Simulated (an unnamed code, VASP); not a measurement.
# CdO (Monteponite) in two plane-wave programs

Wanted: the spread between two codes on one cell, functional and k mesh. The cell comes out of the VASP series on this material, whose earlier steps may have relaxed, scaled or displaced it; both programs get it as it stands.

Program: the unnamed code. Level of theory: plane waves, with VASP 6.6.1 beside it; relaxation of cell and atoms at PBEsol with D3(BJ). Results are calculated unless marked as measured.

## (1) Set-up

It takes space group Fm-3m (No. 225, cubic). Conventional cell: a = 4.673 Å, b = 4.673 Å, c = 4.673 Å, α = 90.00°, β = 90.00°, γ = 90.00°. Nearest to Cd lie 6 O at 2.34 Å. Nearest to O lie 6 Cd at 2.34 Å. Farther neighbours and most contacts between anions are not listed.

## (2) VASP: relaxation of cell and atoms, PBEsol with D3(BJ)

The relaxed volume is the usual yardstick between codes: its relative difference is about their pressure difference at one cell divided by the bulk modulus.

Lines of VASP's logs that name or quote its potential files are left out.

INCAR reads:

```
SYSTEM = CdO
PREC = Accurate
ENCUT = 520
EDIFF = 1E-06
NELM = 100
ISMEAR = 0
SIGMA = 0.05
LREAL = .FALSE.
ALGO = Normal
GGA = PS
IVDW = 12
NBANDS = 15
LORBIT = 11
LWAVE = .FALSE.
LCHARG = .FALSE.
KPAR = 4
IBRION = 2
NSW = 50
ISIF = 3
EDIFFG = -0.006
```

POSCAR reads:

```
CdO
1.0
    0.0000000000      2.3363247435      2.3363247435
    2.3363247435      0.0000000000      2.3363247435
    2.3363247435      2.3363247435      0.0000000000
Cd O
1 1
Direct
    0.0000000000      0.0000000000      0.0000000000
    0.5000000000      0.5000000000      0.5000000000
```

KPOINTS reads:

```
Automatic mesh
0
Gamma
12 12 12
0 0 0
```

The projector-augmented-wave data sets are Cd and O (PBE family, release 64).

Run with:

```
$ mpirun -np 4 vasp_std
```

Numbers of over 12 decimals in the logs are rounded to 6 here.

The program printed:

```text
[banner, memory and clock lines left out]
running    4 mpi-ranks, on    1 nodes
 distrk:  each k-point on    1 cores,    4 groups
 distr:  one band on    1 cores,    1 groups

 POSCAR found type information on POSCAR CdO
 POSCAR found :  2 types and       2 ions
|                                                                             |
|               ----> ADVICE to this user running VASP <----                  |
|                                                                             |
|     You enforced a specific xc type in the INCAR file but a different       |
|     [... a line on the potential file left out ...]
|     I HOPE YOU KNOW WHAT YOU ARE DOING!                                     |
|                                                                             |

 LDA part: xc-table for (Slater+PW92), standard interpolation
 POSCAR, INCAR and KPOINTS ok, starting setup
 FFT: planning ... GRIDC
 FFT: planning ... GRID_SOFT
 FFT: planning ... GRID
 WAVECAR not read
 entering main loop
       N       E                     dE             d eps       ncg     rms          rms(c)
DAV:   1     0.111517274371E+03    0.11152E+03   -0.10742E+04  2344   0.124E+03
DAV:   2    -0.679632516999E+01   -0.11831E+03   -0.10886E+03  2489   0.298E+02
DAV:   3    -0.100561236095E+02   -0.32598E+01   -0.32550E+01  2510   0.542E+01
DAV:   4    -0.100635843047E+02   -0.74607E-02   -0.74606E-02  2713   0.260E+00
DAV:   5    -0.100636047780E+02   -0.20473E-04   -0.20473E-04  2622   0.121E-01    0.102E+01
DAV:   6    -0.856008259324E+01    0.15035E+01   -0.43121E+00  2953   0.380E+01    0.929E+00
DAV:   7    -0.852202939401E+01    0.38053E-01   -0.59291E-01  2286   0.778E+00    0.493E+00
DAV:   8    -0.850164801614E+01    0.20381E-01   -0.10570E-01  2272   0.294E+00    0.655E-01
DAV:   9    -0.849763806741E+01    0.40099E-02   -0.82144E-03  2547   0.976E-01    0.125E-01
DAV:  10    -0.849762450154E+01    0.13566E-04   -0.95981E-04  2293   0.320E-01    0.472E-02
DAV:  11    -0.849764483381E+01   -0.20332E-04   -0.58548E-05  2559   0.801E-02    0.189E-02
DAV:  12    -0.849764102855E+01    0.38053E-05   -0.10920E-05  2342   0.416E-02    0.431E-03
DAV:  13    -0.849764095500E+01    0.73551E-07   -0.53816E-07  1290   0.777E-03
   1 F= -.90127341E+01 E0= -.90126914E+01  d E =-.901273E+01
 curvature:   0.00 expect dE= 0.000E+00 dE for cont linesearch  0.000E+00
 trial: gam= 0.00000 g(F)=  0.302E-59 g(S)=  0.169E-05 ort = 0.000E+00 (trialstep = 0.100E+01)
 search vector abs. value=  0.169E-05
 reached required accuracy - stopping structural energy minimisation
```

From OUTCAR (step 2):

```text
ion  position               nearest neighbor table
   1  0.000  0.000  0.000-   2 2.34   2 2.34   2 2.34   2 2.34   2 2.34   2 2.34
   2  0.500  0.500  0.500-   1 2.34   1 2.34   1 2.34   1 2.34   1 2.34   1 2.34

  LATTYP: Found a face centered cubic cell.
 ALAT       =     4.6726494870

 Subroutine GETGRP returns: Found 48 space group operations
 (whereof 48 operations were pure point group operations)

The static configuration has the point symmetry O_h .

 Found     72 irreducible k-points:

   k-points           NKPTS =     72   k-points in BZ     NKDIM =     72   number of bands    NBANDS=     15

   dimension x,y,z NGX =    28 NGY =   28 NGZ =   28
   dimension x,y,z NGXF=    56 NGYF=   56 NGZF=   56

   ENCUT  =  520.0 eV  38.22 Ry    6.18 a.u.   6.14  6.14  6.14*2*pi/ulx,y,z

   NELECT =      18.0000    total number of electrons

 k-points in reciprocal lattice and weights: Automatic mesh
   0.00000000  0.00000000  0.00000000       0.001
   0.08333333  0.00000000  0.00000000       0.005
   0.16666667  0.00000000  0.00000000       0.005
   0.25000000  0.00000000  0.00000000       0.005
   0.33333333  0.00000000  0.00000000       0.005
   0.41666667  0.00000000  0.00000000       0.005
   0.50000000  0.00000000  0.00000000       0.002
   0.08333333  0.08333333  0.00000000       0.003
   0.16666667  0.08333333  0.00000000       0.014
[...]
-0.33333333  0.50000000  0.16666667       0.007
  -0.25000000  0.50000000  0.25000000       0.003

 average (electrostatic) potential at core
       1 -37.4276       2 -71.9070

 E-fermi :   2.0996

 k-point     1 :       0.0000    0.0000    0.0000
  band No.  band energies     occupation
    ...
      6      -4.3309      2.00000
      7       0.6207      2.00000
      8       0.6207      2.00000
      9       0.6207      2.00000
     10       1.5480      2.00000
     11      16.8363      0.00000
     12      19.0475      0.00000
     13      19.0475      0.00000
     14      19.0475      0.00000
     15      20.3502      0.00000

 k-point     2 :       0.0833    0.0000    0.0000
  band No.  band energies     occupation
    ...
      5      -4.3863      2.00000
      6      -4.3863      2.00000
      7      -0.0966      2.00000
      8       0.7262      2.00000
      9       0.7262      2.00000
     10       2.3655      0.00000
     11      15.9501      0.00000
     12      18.4652      0.00000
     13      18.4652      0.00000
     14      18.5207      0.00000
    ...

 k-point     3 :       0.1667    0.0000    0.0000
  band No.  band energies     occupation
    ...
      5      -4.4250      2.00000
      6      -4.4250      2.00000
      7      -0.9399      2.00000
      8       1.0033      2.00000
      9       1.0033      2.00000
     10       3.5225      0.00000
     11      14.0844      0.00000
     12      17.2359      0.00000
     13      17.2359      0.00000
     14      18.4761      0.00000
    ...

 Edisp (eV)   -0.51509

  Total      -0.00484    -0.00484    -0.00484     0.00000     0.00000    -0.00000
  in kB      -0.30385    -0.30385    -0.30385     0.00000     0.00000    -0.00000
  external pressure =       -0.30 kB  Pullay stress =        0.00 kB

  energy-cutoff  :      520.00
  volume of cell :       25.51
      direct lattice vectors                 reciprocal lattice vectors
     0.000000000  2.336324744  2.336324744    -0.214011345  0.214011345  0.214011345
     2.336324744  0.000000000  2.336324744     0.214011345 -0.214011345  0.214011345
     2.336324744  2.336324744  0.000000000     0.214011345  0.214011345 -0.214011345

 POSITION                                       TOTAL-FORCE (eV/Angst)
 -----------------------------------------------------------------------------------
      0.00000      0.00000      0.00000        -0.000000     -0.000000      0.000000
      2.33632      2.33632      2.33632         0.000000      0.000000     -0.000000
 -----------------------------------------------------------------------------------
    total drift:                                0.000000      0.000000      0.000000

  FREE ENERGIE OF THE ION-ELECTRON SYSTEM (eV)
  ---------------------------------------------------
  free  energy   TOTEN  =        -9.0127340504 eV

  energy  without entropy=       -9.0126487644  energy(sigma->0) =       -9.01269141

 reached required accuracy - stopping structural energy minimisation

 total charge
# of ion       s       p       d       tot
------------------------------------------
    1        0.342   0.270   9.651  10.264
    2        1.569   3.345   0.000   4.914
--------------------------------------------------
tot          1.912   3.616   9.651  15.178

[... 3 further parts left out ...]
```

CONTCAR:

```
CdO
   1.00000000000000
     0.0000000000000000    2.3363247435000001    2.3363247435000001
     2.3363247435000001    0.0000000000000000    2.3363247435000001
     2.3363247435000001    2.3363247435000001    0.0000000000000000
  Cd              O
     1     1
Direct
     0.0000000000000000    0.0000000000000000    0.0000000000000000
     0.5000000000000000    0.5000000000000000    0.5000000000000000
```

## (3) the unnamed code: relaxation of cell and atoms, PBEsol with D3(BJ)

The unnamed code runs on its default PAW (the set named soft_2) files.

The same cell, functional, mesh and smearing now go to the unnamed code, which takes its cutoff from its data sets.

input.yaml reads:

```yaml
crystal:
  lattice:
    - [0.0, 2.3363247435, 2.3363247435]
    - [2.3363247435, 0.0, 2.3363247435]
    - [2.3363247435, 2.3363247435, 0.0]
  atoms:
    - { symbol: Cd, position: [0.0, 0.0, 0.0] }
    - { symbol: O, position: [0.5, 0.5, 0.5] }
hamiltonian:
  xc: pbesol
  pseudopotentials: { kind: paw }
  dispersion: d3bj
kpoints:
  mp_grid: { grid: [12, 12, 12] }
scf:
  occupations: { method: gaussian, width: 0.05 }
relax:
  f_tol: 0.01
  max_steps: 60
  cell: { stress_tol: 0.05 }
output:
  forces: true
  stress: true
```

Run with:

```
$ dft run input.yaml --threads 4 --pin off --max-ram 9216MiB --backend cpu --events-out ev --progress --plain --runs-dir out
```

The program printed:

```text
Engine: dft, aarch64-unknown-linux-gnu
Pseudopotentials: kind: paw
Pseudopotential: Cd, paw, valence charge 20, recommended cutoff 420 eV (normal), Cd.paw
Pseudopotential: O, paw, valence charge 6, recommended cutoff 420 eV (normal), O.paw
Functional definition: PBEsol
  exchange = pbesol_x
  correlation = pbesol_c
Crystal: 2 atoms, lattice volume = 25.505 Å³
Basis set: ecut = 420 eV, 531 PW (Γ), exchange–correlation on 48×48×48 points (8 copies of the dense FFT grid, shifted against one another)
Bands: 17, of which v1, the nominal top of the filled ones, is band 13 counted from 1 (12 counted from 0)
Symmetry: 48 space group operations
Space group: Fm-3m (ITA 225), of the structure as read, at distance tolerance 2.9e-5 Å
k-points: 72 of 1728
Non-local potential: Cd, projectors of the file, l = 0: 3, l = 1: 2, l = 2: 2, l = 3: 1
Non-local potential: O, projectors of the file, l = 0: 2, l = 1: 2, l = 2: 1
PAW form: soft (Blöchl's): semilocal exchange-correlation on the pseudo side does not see the compensation charge
PAW frozen core: Cd, regenerated for the run's functional, and the local potential with it (the file was generated under x = pbe(κ = 0.804, μ = 0.219515), c = pbe(β = 0.066725))
PAW frozen core: O, regenerated for the run's functional, and the local potential with it (the file was generated under x = pbe(κ = 0.804, μ = 0.219515), c = pbe(β = 0.066725))
PAW one-centre angular grid: Cd, 590 points (default); XC on 64 Gauss nodes
PAW one-centre angular grid: O, 110 points (default); XC on 64 Gauss nodes
Initial density: superposition of atomic densities (neutral atoms: chi_scale 0, normalization atom), corrected by the library's trained network
Initial wavefunctions: pseudopotential atomic-orbital guess
Functional: x = pbesol(κ = 0.804, μ = 0.123457), c = pbesol(β = 0.046)
SCF iter   1: F=—  HF=-8745.012644 eV  |F-HF|=—  |Δ(HF+E_count)|=         —  Δρ=1.60e-2  dr2=5.53e-2  ethr=1.77e-3  ⟨swp⟩=5.1  Hψ=5452  notcnv=0
preconditioner: auto → none  [insulator: Δε(μ)=0.220 eV  Ē_g=15.371 eV  σ=0.050 eV  W_gap=0.91  n_scr=14 (ndim 8)  ℏωp=31.2 eV  f_vac=0.000  D(μ)=0.07/eV (n_scr^D=0)  ε∞_Penn≈5.1]
SCF iter   2: F=—  HF=-8744.999865 eV  |F-HF|=—  |Δ(HF+E_count)|=   1.28e-2  Δρ=5.14e-3  dr2=6.93e-3  ethr=2.13e-4  ⟨swp⟩=2.0  Hψ=2079  notcnv=0
SCF iter   3: F=—  HF=-8744.998335 eV  |F-HF|=—  |Δ(HF+E_count)|=   1.53e-3  Δρ=1.14e-3  dr2=2.18e-4  ethr=2.67e-5  ⟨swp⟩=2.0  Hψ=1587  notcnv=0
SCF iter   4: F=—  HF=-8744.998269 eV  |F-HF|=—  |Δ(HF+E_count)|=   6.64e-5  Δρ=3.26e-4  dr2=1.20e-5  ethr=8.40e-7  ⟨swp⟩=2.7  Hψ=2365  notcnv=0
SCF iter   5: F=—  HF=-8744.998247 eV  |F-HF|=—  |Δ(HF+E_count)|=   2.24e-5  Δρ=1.95e-5  dr2=5.32e-8  ethr=4.61e-8  ⟨swp⟩=1.8  Hψ=1673  notcnv=0
SCF iter   6: F=-8744.998247 eV  HF=-8744.998247 eV  |F-HF|=2.04e-10  |Δ(HF+E_count)|=   4.55e-9  Δρ=2.17e-6  dr2=4.70e-10  ethr=2.05e-10  ⟨swp⟩=2.0  Hψ=3733  notcnv=0
SCF 1 converged in 6 iterations: F = -8744.998247 eV  dr2 = 4.70e-10
  greatest PAW one-centre occupation: 1.000 electrons in one spin orbital (limit 2), on the Cd atom at site 0 (counted from 0), in its partial waves of l = 0
relax step   1: F+E_penalty+E_count = -8744.99824652 eV  Δ(F+E_penalty+E_count) = +0.000e0 eV  max|allowed force component| = 8.875e-30 eV/Å  Δτ_max = 0.0000 Å  P = -1.706 GPa  Ω = 25.505 Å³  (6 SCF iters, dr2 threshold 1.00e-7 eV, accepted)
[...]
relax step   2: F+E_penalty+E_count = -8745.00081289 eV  Δ(F+E_penalty+E_count) = -2.566e-3 eV  max|allowed force component| = 4.930e-30 eV/Å  Δτ_max = 0.0000 Å  P = +0.379 GPa  Ω = 25.167 Å³  energy of the carried Pulay correction = +1.138e-3 eV  (6 SCF iters, dr2 threshold 2.00e-7 eV, accepted)
[...]
relax step   3: F+E_penalty+E_count = -8745.00067769 eV  Δ(F+E_penalty+E_count) = +1.352e-4 eV  max|allowed force component| = 5.982e-30 eV/Å  Δτ_max = 0.0000 Å  P = -0.007 GPa  Ω = 25.228 Å³  energy of the carried Pulay correction = +9.322e-4 eV  (6 SCF iters, dr2 threshold 2.00e-7 eV, accepted)
[...]
relax step   4: F+E_penalty+E_count = -8744.99977232 eV  Δ(F+E_penalty+E_count) = +9.054e-4 eV  max|allowed force component| = 5.949e-30 eV/Å  Δτ_max = 0.0000 Å  P = -0.060 GPa  Ω = 25.228 Å³  stress off target by 5.95e-2 GPa  SCF on the basis re-selected at this cell (its energy is not comparable with the rows above)  (6 SCF iters)
[...]
relax step   5: F+E_penalty+E_count = -8744.99980592 eV  Δ(F+E_penalty+E_count) = -3.361e-5 eV  max|allowed force component| = 6.623e-30 eV/Å  Δτ_max = 0.0000 Å  P = -0.001 GPa  Ω = 25.218 Å³  energy of the carried Pulay correction = +3.183e-5 eV  (6 SCF iters, dr2 threshold 8.85e-9 eV, accepted)
[...]
relax step   6: F+E_penalty+E_count = -8744.99976799 eV  Δ(F+E_penalty+E_count) = +3.794e-5 eV  max|allowed force component| = 8.234e-30 eV/Å  Δτ_max = 0.0000 Å  P = -0.002 GPa  Ω = 25.218 Å³  stress off target by 1.89e-3 GPa  SCF on the basis re-selected at this cell (its energy is not comparable with the rows above)  (7 SCF iters)
basis re-selected at this cell: Δ(F+E_penalty+E_count) = +3.794e-5 eV, ΔP = -0.001 GPa vs the last step (what re-selecting the basis moved, of the pressure what is left beyond the Pulay correction that the steps carried, after the strain that the cell walked since its last selection, with what the two solves' SCF thresholds leave and, on support functions, any second-order correction that the steps lacked; it is no m [...]
SCF converged after 7 iterations
Free energy (F): -8744.999768 eV
Harris-Foulkes:  -8744.999768 eV  (|F-HF|=1.82e-12)
Internal energy: -8744.999684 eV  (E = F + TS)
E sigma→0 (E₀):  -8744.999726 eV
Entropy (-TS):   -0.000084 eV (-0.042 meV/atom)
Fermi energy:    13.168895 eV
--- Per-component energies (eV) ---
  E_band       = -341.301599
  E_kinetic    = 679.745965
  E_local      = -2983.325889  (includes V_loc(G=0)·N_el)
  E_nonlocal   = 87.333773
  E_hartree    = 1383.738451
  E_xc         = -248.131040
  E_vxc        = -314.344129  (∫ρ·V_xc dr)
  E_paw        = -4167.920519  (= ΣΔE_a)
  E_vpaw       = -578.190630  (= ΣTr[D̂ρ^β])
  E_aug_tail   = 0.002407  (compensation charges beyond the density's cutoff)
  E_ewald      = -3496.298713
  E_disp       = -0.521367  (pairwise vdW)
  E_core_change = 0.377248  (= ΣΔE_core)
  E_smearing   = -0.000084  (= −TS)
  E_closure    = 0.000000  (closes the sum)
  Σ components = -8744.999768   (vs F -8744.999768, Δ=0.00e0)
--- Forces (eV/Å), atoms counted from 1 ---
  atom   1  Cd    -0.00000000     0.00000000    -0.00000000
  atom   2  O      0.00000000    -0.00000000    -0.00000000
  max |Σ_I F_I| component: 1.72e-29 eV/Å
--- Stress (GPa, compression-positive) ---
       -0.001895      -0.000000       0.000000
       -0.000000      -0.001895      -0.000000
        0.000000      -0.000000      -0.001895
  P = ⅓ Tr σ = -0.0019 GPa (-0.019 kbar)
--- Relaxed structure (4 steps of the walk, 4 accepted, 2 SCFs on fresh bases) ---
  F+E_penalty+E_count = -8744.99976799 eV   max|allowed force component| = 8.234e-30 eV/Å   (the final SCF, on the basis selected at the relaxed cell)
  cell:  # Å, volume = 25.2182 Å³
    - [0, 2.327527, 2.327527]
    - [2.327527, 0, 2.327527]
    - [2.327527, 2.327527, 0]
  atoms:
    - { symbol: Cd, position: [0, 0, 0] }
    - { symbol: O, position: [0.5, 0.5, 0.5] }
```

Run time: 3.6 s. Hardware: 4 threads of Arm Neoverse V2, shared host; peak memory 0.31 GiB; 10 s of CPU time.

## (4) Differences

Known differences besides the PAW data sets themselves: both relaxations stop at a tolerance, which leaves soft axes loose, and VASP keeps its plane-wave basis; the data sets hold 26 valence electrons in the unnamed code (default PAW (the set named soft_2) files) and 18 in VASP; the cutoff is 420 eV in the unnamed code and 520 eV in VASP; the unnamed code makes its cores anew for this functional, VASP keeps those of its PBE data sets; VASP leaves aspherical gradient terms in its spheres out (LASPH is not set), the unnamed code keeps them; the unnamed code adds a Pulay correction to the stress that steers its cell, VASP none. Total energies have different zeros and are not compared.

The two programs side by side:

| quantity | unnamed code | VASP | difference |
| --- | --- | --- | --- |
| volume (Å³) | 25.22 | 25.51 | -1.13 % |
| edge a after relaxation, in the typed setting (Å) | 3.292 | 3.304 | -0.38 % |

The walks stopped with 0.00 GPa left in the unnamed code and -0.03 GPa in VASP; each walk ends within a tolerance, so the volume difference is uncertain by about these residues over the bulk modulus, most in soft cells.

## (5) Summary of results

| Item | Value |
| --- | --- |
| difference in volume (relaxation of cell and atoms, PBEsol with D3(BJ)) | -1.1 % |

**Reading.** The difference in volume is -1.1 % (relaxation of cell and atoms, PBEsol with D3(BJ)), within the 1.2 % picked in this series as the mark of a large difference, as far as the stopping tolerances let one tell. Differences of this kind measure data sets and numerical settings, not the functional's error against experiment.

[Lines on the potential files, build, host, timing and source positions are cut from VASP's logs without a mark.]

[Logs are printed without paths, hosts, clocks, repeated set-up lines and the standing remarks that a program may print on its own settings, such as how far it seeks lower states.]

[Hosts, paths, dates, database ids (printed as entryN), source tags and the programs' standing remarks are cut or masked in the printed files.]
